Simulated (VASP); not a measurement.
# EuMnBi2 (Immm) in VASP: single point with PBE

Aim: the single point of EuMnBi2 with PBE.

Everything below comes from runs of VASP 6.6.1. Logs are shortened: lines on timing, memory, paths and dates and some standing lists are left out, and cuts for length are marked.

## Step 1: The cell of the first run

The structure is orthorhombic, space group Immm (No. 71). Conventional cell: a = 4.533 Å, b = 4.591 Å, c = 21.719 Å, α = 90.00°, β = 90.00°, γ = 90.00°. Within 4.6 Å of Eu (site symmetry mm2) lie 9 Bi at 3.42 to 4.50 Å and 4 Mn at 3.59 to 3.66 Å and 4 Eu at 4.53 to 4.59 Å. Mn (site symmetry mm2) has 4 Bi at 2.83 to 2.84 Å and 4 Mn at 3.23 Å and 4 Eu at 3.59 to 3.66 Å within 3.7 Å. Within 4.2 Å of Bi (site symmetry mmm) lie 4 Bi at 3.23 Å and 4 Eu at 3.48 Å. Bi (site symmetry mmm) has 4 Bi at 3.23 Å and 4 Eu at 3.46 Å within 4.2 Å. Bi (site symmetry mm2) has 4 Mn at 2.83 to 2.84 Å and 4 Eu at 3.42 Å within 3.7 Å.

## Step 2: Single point, PBE, collinear spin, antiferromagnetic start

File INCAR:

```
ALGO = Normal ; EDIFF = 1E-7
ENCUT = 520 ; GGA = PE
ISIF = 2 ; ISMEAR = 0
ISPIN = 2 ; KPAR = 8
LASPH = True ; LCHARG = False
LMAXMIX = 6 ; LORBIT = 11
LREAL = False ; LWAVE = False
MAGMOM = 7 -7 4 -4 0 0 0 0 ; NBANDS = 74
NELM = 150 ; PREC = Accurate
SIGMA = 0.1
```

File KPOINTS:

```
k-points
0
Gamma
  8 8 8
```

File POSCAR:

```
EuMnBi2
1.0
   -2.2954606588      2.2663793419     10.8594939141
    2.2954606588     -2.2663793419     10.8594939141
    2.2954606588      2.2663793419    -10.8594939141
Eu Mn Bi
2 2 4
Direct
    0.8796870617      0.8796870617      0.0000000000
    0.1203128079      0.1203128079      0.0000000000
    0.7486180031      0.2486180031      0.5000000000
    0.2513820859      0.7513820859      0.5000000000
   -0.0000000266      0.4999999734      0.5000000000
    0.4999999883     -0.0000000117      0.5000000000
    0.6725510308      0.6725510308      0.0000000000
    0.3274490488      0.3274490488      0.0000000000
```

Potentials or basis: VASP PAW PBE potentials, release 64 (Eu, Mn_pv, Bi_d).

On the command line:

```sh
$ cat potpaw_PBE.64/Eu/POTCAR potpaw_PBE.64/Mn_pv/POTCAR potpaw_PBE.64/Bi_d/POTCAR > POTCAR
$ mpirun -np 8 vasp_std > vasp.out
```

OUTCAR:

```text
EDIFF = 1E-7
   ENCUT = 520
   GGA = PE
   ISIF = 2
   ISMEAR = 0
   ISPIN = 2
   LASPH = True
   LORBIT = 11
   LREAL = False
   NELM = 150
   PREC = Accurate

 ion  position               nearest neighbor table
   1  0.880  0.880  0.000-   8 3.42   8 3.42   8 3.42   8 3.42   6 3.46   6 3.46   5 3.48   5 3.48

   2  0.120  0.120  0.000-   7 3.42   7 3.42   7 3.42   7 3.42   6 3.46   6 3.46   5 3.48   5 3.48

   3  0.749  0.249  0.500-   7 2.83   7 2.83   8 2.84   8 2.84
   4  0.251  0.751  0.500-   8 2.83   8 2.83   7 2.84   7 2.84
   5  1.000  0.500  0.500-   6 3.23   6 3.23   6 3.23   6 3.23   2 3.48   2 3.48   1 3.48   1 3.48

   6  0.500  1.000  0.500-   5 3.23   5 3.23   5 3.23   5 3.23   2 3.46   2 3.46   1 3.46   1 3.46

   7  0.673  0.673  0.000-   3 2.83   3 2.83   4 2.84   4 2.84   2 3.42   2 3.42   2 3.42   2 3.42

   8  0.327  0.327  0.000-   4 2.83   4 2.83   3 2.84   3 2.84   1 3.42   1 3.42   1 3.42   1 3.42

  LATTYP: Found a body centered orthorhombic cell.
 ALAT       =     4.5327586838
 B/A-ratio  =     1.0128316193
 C/A-ratio  =     4.7915605801

  Lattice vectors:

 A1 = (  -2.2954606588,  -2.2663793419,  10.8594939141)
 A2 = (   2.2954606588,   2.2663793419,  10.8594939141)
 A3 = (  -2.2954606588,   2.2663793419, -10.8594939141)

Analysis of symmetry for initial positions (statically):
=====================================================================
 Subroutine PRICEL returns:
 Original cell was already a primitive cell.

 Routine SETGRP: Setting up the symmetry group for a
 body centered orthorhombic supercell.

 Subroutine GETGRP returns: Found  8 space group operations
 (whereof  8 operations were pure point group operations)
 out of a pool of  8 trial point group operations.

The static configuration has the point symmetry D_2h.

Analysis of symmetry for dynamics (positions and initial velocities):
=====================================================================
 Subroutine PRICEL returns:
 Original cell was already a primitive cell.

 Routine SETGRP: Setting up the symmetry group for a
 body centered orthorhombic supercell.

 Subroutine GETGRP returns: Found  8 space group operations
 (whereof  8 operations were pure point group operations)
 out of a pool of  8 trial point group operations.

The dynamic configuration has the point symmetry D_2h.

Analysis of structural, dynamic, and magnetic symmetry:
=====================================================================
 Subroutine PRICEL returns:
 Original cell was already a primitive cell.

 Routine SETGRP: Setting up the symmetry group for a
 body centered orthorhombic supercell.

 Subroutine GETGRP returns: Found  8 space group operations
 (whereof  8 operations were pure point group operations)
 out of a pool of  8 trial point group operations.

The overall configuration has the point symmetry D_2h.

 Subroutine INISYM returns: Found  8 space group operations
 (whereof  8 operations are pure point group operations),
 and found     1 'primitive' translations

----------------------------------------------------------------------------------------

                                     Primitive cell

  volume of cell :     225.9811

  direct lattice vectors                    reciprocal lattice vectors
    -2.295460659  2.266379342 10.859493914     0.000000000  0.220616201  0.046042661
     2.295460659 -2.266379342 10.859493914     0.217821202  0.000000000  0.046042661
     2.295460659  2.266379342-10.859493914     0.217821202  0.220616201  0.000000000

  length of vectors
    11.328469580 11.328469580 11.328469580     0.225369551  0.222634235  0.310028360

[... 74 lines left out ...]
   k-points           NKPTS =     95   k-points in BZ     NKDIM =     95   number of bands    NBANDS=     74
   number of dos      NEDOS =    301   number of ions     NIONS =      8
   total plane-waves  NPLWV = 592704
   dimension x,y,z NGX =    84 NGY =   84 NGZ =   84
   dimension x,y,z NGXF=   168 NGYF=  168 NGZF=  168
   ions per type =               2   2   4
   NGX,Y,Z   is equivalent  to a cutoff of  12.33, 12.33, 12.33 a.u.
   NGXF,Y,Z  is equivalent  to a cutoff of  24.65, 24.65, 24.65 a.u.
 SYSTEM =  unknown system
   PREC   = accura    normal or accurate (medium, high low for compatibility)
   ISTART =      0    job   : 0-new  1-cont  2-samecut
   ICHARG =      2    charge: 1-file 2-atom 10-const
   ISPIN  =      2    spin polarized calculation?
   LNONCOLLINEAR =      F non collinear calculations
   LSORBIT =      F    spin-orbit coupling
   LASPH  =      T    aspherical Exc in radial PAW
   ENCUT  =  520.0 eV  38.22 Ry    6.18 a.u.  21.06 21.06 21.06*2*pi/ulx,y,z
   NELM   =    150;   NELMIN=  2; NELMDL= -5     # of ELM steps
   EDIFF  = 0.1E-06   stopping-criterion for ELM
   LREAL  =      F    real-space projection
   EDIFFG = 0.1E-05   stopping-criterion for IOM
   NSW    =      0    number of steps for IOM
   IBRION =     -1    ionic relax: 0-MD 1-quasi-New 2-CG
   NFREE  =      0    steps in history (QN), initial steepest desc. (CG)
   ISIF   =      2    stress and relaxation
   ISYM   =      2    0-nonsym 1-usesym 2-fastsym
   POTIM  = 0.5000    time-step for ionic-motion
   TEBEG  =    0.0;   TEEND  =   0.0 temperature during run
   PSTRESS=    0.0 pullay stress
   NELECT =     120.0000    total number of electrons
   NUPDOWN=      -1.0000    fix difference up-down
   EMIN   =  10.00;   EMAX   =-10.00  energy-range for DOS
   EFERMI =   0.00;   METHOD = LEGACY
   ISMEAR =     0;   SIGMA  =   0.10  broadening in eV -4-tet -1-fermi 0-gaus
   EFERMI_NEDOS =   21; number of points for ismear=-14 and -15
   IALGO  =     38    algorithm
   IMIX   =      4    mixing-type and parameters
     AMIX     =   0.40;   BMIX     =  1.00
     AMIX_MAG =   1.60;   BMIX_MAG =  1.00
  volume/ion in A,a.u.               =      28.25       190.62
  Fermi-wavevector in a.u.,A,eV,Ry     =   1.325698  2.505206 23.911898  1.757475
  Thomas-Fermi vector in A             =   2.455140
   LORBIT       =     11    0 simple, 1 ext, 2 COOP (PROOUT), +10 PAW based schemes
   GGA     = PE    functional components
   LHFCALC =     F    Hartree Fock is set to
   AEXX    =    0.0000 exact exchange contribution
   IVDW    =     0    specifies the selected vdW correction
   LEPSILON=     F    determine dielectric tensor
   LRPA    =     F    only Hartree local field effects (RPA)
 spin polarized calculation
 Gauss-broadening in eV      SIGMA  =   0.10
  energy-cutoff  :      520.00
  volume of cell :      225.98
 maximum number of plane-waves:      6119
   NGX = 43   NGY = 43   NGZ = 43

 number of electron     120.0000000 magnetization       0.0000000

 number of electron     120.0000000 magnetization      -0.0000000

 Free energy of the ion-electron system (eV)
  ---------------------------------------------------
  ext. energy  EPLUGINS =         0.00000000
  ---------------------------------------------------
  free energy    TOTEN  =       -59.33898867 eV

  energy without entropy =      -59.32394690  energy(sigma->0) =      -59.33146779

 E-fermi :   6.0936     XC(G=0): -10.1861

 val. band max:        6.0935342447   @ k =   0.0000   0.5000   0.0000
 cond. band min:       6.1018173362   @ k =   0.5000   0.5000   0.0000
 fundamental gap:      0.0082830915
 Fermi energy:         6.0935504736

 spin component 1

 k-point     1 :       0.0000    0.0000    0.0000
  band No.  band energies     occupation
      1     -44.2132      1.00000
      2     -44.1707      1.00000
      3     -44.1613      1.00000
      4     -40.2739      1.00000
      5     -40.2383      1.00000
      6     -40.2320      1.00000
[... 1789 lines left out ...]
     71       9.3444      0.00000
     72       9.6733      0.00000

 [... further k-points ...]

 spin component 2

 k-point     1 :       0.0000    0.0000    0.0000
  band No.  band energies     occupation
      1     -44.2132      1.00000
      2     -44.1707      1.00000
      3     -44.1613      1.00000
      4     -40.2739      1.00000
      5     -40.2383      1.00000
      6     -40.2320      1.00000
[... 1789 lines left out ...]
     71       9.3444      0.00000
     72       9.6733      0.00000

 [... further k-points ...]

 [bands above 72 left out]

------------------------ aborting loop because EDIFF is reached ----------------------------------------

  FORCE on cell =-STRESS in cart. coord.  units (eV):
  Direction    XX          YY          ZZ          XY          YZ          ZX
  --------------------------------------------------------------------------------------
  -------------------------------------------------------------------------------------
  Total       -0.1400057     -0.1841110     -0.2459305     -0.0000000      0.0000000      0.0000000
  in kB       -0.9926230     -1.3053237     -1.7436167     -0.0000000      0.0000000      0.0000000
  external PRESSURE =      -1.3471878 kB  Pullay stress =       0.0000000 kB

 VOLUME and BASIS-vectors are now :
 -----------------------------------------------------------------------------
  energy-cutoff  :      520.00
  volume of cell :      225.98
      direct lattice vectors                 reciprocal lattice vectors
    -2.295460659  2.266379342 10.859493914     0.000000000  0.220616201  0.046042661
     2.295460659 -2.266379342 10.859493914     0.217821202  0.000000000  0.046042661
     2.295460659  2.266379342-10.859493914     0.217821202  0.220616201  0.000000000

 POSITION                                       TOTAL-FORCE (eV/Angst)
 -----------------------------------------------------------------------------------
      0.00000      0.00000     19.10591        -0.000000     -0.000000      0.003825
      0.00000      0.00000      2.61307        -0.000000      0.000000     -0.003825
      0.00000      2.26638      5.39973        -0.000000      0.000000     -0.005343
      2.29546     -0.00000      5.45976        -0.000000      0.000000      0.005343
      0.00000      2.26638     10.85949         0.000000     -0.000000      0.000000
      2.29546      0.00000     10.85949         0.000000     -0.000000      0.000000
      0.00000      0.00000     14.60713         0.000000      0.000000     -0.010770
      0.00000      0.00000      7.11186         0.000000     -0.000000      0.010770
 -----------------------------------------------------------------------------------
    total drift:                                0.000000      0.000000      0.002787

  FREE ENERGIE OF THE ION-ELECTRON SYSTEM (eV)
  ---------------------------------------------------
  free  energy   TOTEN  =       -59.3389886722 eV

  energy  without entropy=      -59.3239469025  energy(sigma->0) =      -59.33146779

 total charge

# of ion       s       p       d       f       tot
--------------------------------------------------
    1        2.032   5.737   0.333   6.639  14.742
    2        2.032   5.737   0.333   6.639  14.742
    3        0.266   6.187   4.976   0.000  11.429
    4        0.266   6.187   4.976   0.000  11.429
    5        1.499   1.459   9.907   0.000  12.864
    6        1.496   1.474   9.906   0.000  12.875
    7        1.441   1.649   9.905   0.000  12.995
    8        1.441   1.649   9.905   0.000  12.995
--------------------------------------------------
tot         10.474  30.078  50.241  13.279 104.072

 magnetization (x)

# of ion       s       p       d       f       tot
--------------------------------------------------
    1       -0.011  -0.112   0.091   6.617   6.585
    2        0.011   0.112  -0.091  -6.617  -6.585
    3        0.047   0.049   3.669   0.000   3.764
    4       -0.047  -0.049  -3.669   0.000  -3.764
    5        0.000   0.000   0.000   0.000   0.000
    6        0.000   0.000   0.000   0.000   0.000
    7        0.004   0.017  -0.004   0.000   0.017
    8       -0.004  -0.017   0.004   0.000  -0.017
--------------------------------------------------
tot          0.000   0.000  -0.000   0.000  -0.000
```

Run time: 1.7 h. Hardware: 8 MPI ranks of Intel Xeon 6975P-C (Granite Rapids), shared host; peak memory 3.3 GiB.

Results:

* Free energy: -59.3390 eV
* Pressure: -0.1 GPa
* Largest force: 0.011 eV/Å
* Band gap on the k mesh: zero (filled and empty bands touch)
* Net moment: 0.00 μB per cell
* Site moments: Eu +6.58, -6.58; Mn +3.76, -3.76; Bi +0.00, +0.02, -0.02 (each value once) μB
* Valence electrons inside the program's atomic spheres: Eu 14.74; Mn 11.43; Bi 12.86, 12.88, 12.99 (each value once)

Forces on the atoms (eV/Å):
```
Eu   0.000  0.000  0.004
Eu   0.000  0.000 -0.004
Mn   0.000  0.000 -0.005
Mn   0.000  0.000  0.005
Bi   0.000  0.000  0.000
Bi   0.000  0.000  0.000
Bi   0.000  0.000 -0.011
Bi   0.000  0.000  0.011
```

Levels at points of the mesh, in eV from the Fermi level:
Spin up:
```csv
k point,band 56,band 57,band 58,band 59,band 60,band 61,band 62,band 63,band 64,band 65
"(0.00, 0.00, 0.00)",-0.28,-0.28,-0.24,-0.19,-0.14,0.38,0.67,0.88,0.89,1.15
"(0.50, 0.00, 0.00)",-0.29,-0.26,-0.24,-0.23,-0.17,-0.02,0.08,0.48,0.68,0.91
"(0.00, 0.50, 0.00)",-0.27,-0.22,-0.20,-0.11,-0.07,0.00,0.14,0.50,0.62,0.88
"(0.50, 0.50, 0.00)",-0.29,-0.27,-0.25,-0.24,-0.24,0.01,0.19,0.70,0.88,1.17
"(0.50, 0.50, 0.50)",-0.28,-0.28,-0.23,-0.19,-0.13,0.11,0.25,0.88,1.53,1.93
```
Spin down:
| k point | band 56 | band 57 | band 58 | band 59 | band 60 | band 61 | band 62 | band 63 | band 64 | band 65 |
| --- | --- | --- | --- | --- | --- | --- | --- | --- | --- | --- |
| (0.00, 0.00, 0.00) | -0.28 | -0.28 | -0.24 | -0.19 | -0.14 | 0.38 | 0.67 | 0.88 | 0.89 | 1.15 |
| (0.50, 0.00, 0.00) | -0.29 | -0.26 | -0.24 | -0.23 | -0.17 | -0.02 | 0.08 | 0.48 | 0.68 | 0.91 |
| (0.00, 0.50, 0.00) | -0.27 | -0.22 | -0.20 | -0.11 | -0.07 | 0.00 | 0.14 | 0.50 | 0.62 | 0.88 |
| (0.50, 0.50, 0.00) | -0.29 | -0.27 | -0.25 | -0.24 | -0.24 | 0.01 | 0.19 | 0.70 | 0.88 | 1.17 |
| (0.50, 0.50, 0.50) | -0.28 | -0.28 | -0.23 | -0.19 | -0.13 | 0.11 | 0.25 | 0.88 | 1.53 | 1.93 |

Caveat: the antiferromagnetic order is the one typed at the start, and another may lie lower; spin-orbit coupling is left out, which moves the levels of the heavy elements; semilocal functionals describe open f shells poorly, which spoils levels, moments and volumes. The state reached can hang on the start; a lower one may exist.
